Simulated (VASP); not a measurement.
Set up this calculation in VASP 6.6.1, as the native input.

| Item | Value |
| --- | --- |
| Task | relaxation of the atoms |
| Functional | r2SCAN |
| Potentials or basis | VASP PAW PBE potentials, release 64 (Ga_d, Ir) |
| Cutoff | 520 eV |
| k mesh | 12 × 12 × 12 |
| Occupations | fermi-dirac, width 0.05 eV |
| Spin | no spin polarisation |
| Dipole correction | no |
| Further INCAR settings | ALGO = Normal; EDIFF = 1e-07; IBRION = 2; EDIFFG = -0.01; NSW = 50 |

The system is GaIr.

```xyz
2
Lattice="3.0040 0.0000 0.0000 0.0000 3.0040 0.0000 0.0000 0.0000 3.0040" Properties=species:S:1:pos:R:3 pbc="T T T"
Ga    0.0000    0.0000    0.0000
Ir    1.5020    1.5020    1.5020
```

These files were run (other wordings do the same):

POSCAR

```
GaIr
1.0
    3.0040000000      0.0000000000      0.0000000000
    0.0000000000      3.0040000000      0.0000000000
    0.0000000000      0.0000000000      3.0040000000
Ga Ir
1 1
Direct
    0.0000000000      0.0000000000      0.0000000000
    0.5000000000      0.5000000000      0.5000000000
```

INCAR.step1

```
  ALGO = Normal
  EDIFF = 1E-4
  ENCUT = 520
  GGA = PE
  ISMEAR = -1
  LASPH = T
  LCHARG = F
  LREAL = F
  LWAVE = T
  NELM = 100
  PREC = Accurate
  SIGMA = 0.05
```

INCAR.step2

```
  ALGO = Normal
  EDIFF = 1E-7
  EDIFFG = -0.01
  ENCUT = 520
  IBRION = 2
  ISIF = 2
  ISMEAR = -1
  ISTART = 1
  LASPH = T
  LCHARG = F
  LMIXTAU = T
  LREAL = F
  LWAVE = F
  METAGGA = R2SCAN
  NELM = 100
  NSW = 50
  PREC = Accurate
  SIGMA = 0.05
```

KPOINTS

```
k-points
0
Gamma
  12 12 12
```

Potentials or basis: VASP PAW PBE potentials, release 64 (Ga_d, Ir).

Command:

```sh
$ cat potpaw_PBE.64/Ga_d/POTCAR potpaw_PBE.64/Ir/POTCAR > POTCAR
$ cp INCAR.step1 INCAR
$ mpirun -np 1 vasp_std > vasp.out
$ cp INCAR.step2 INCAR
$ mpirun -np 1 vasp_std > vasp.out
```

It gave:

| Item | Value |
| --- | --- |
| Pressure after relaxing | 6.6 GPa |
| Band gap on the k mesh | zero (bands 11 and 12 overlap by 0.69 eV) |

Caveat: the relaxation stopped at its first step, so nothing moved; the PAW data sets were made with another functional, which shifts forces and pressure a little; spin-orbit coupling is left out, which moves the levels of the heavy elements.

Wall time 2.7 min on 1 thread of Oxide Virtual Turin-like Processor, with other jobs on the host, peak memory 0.14 GiB.
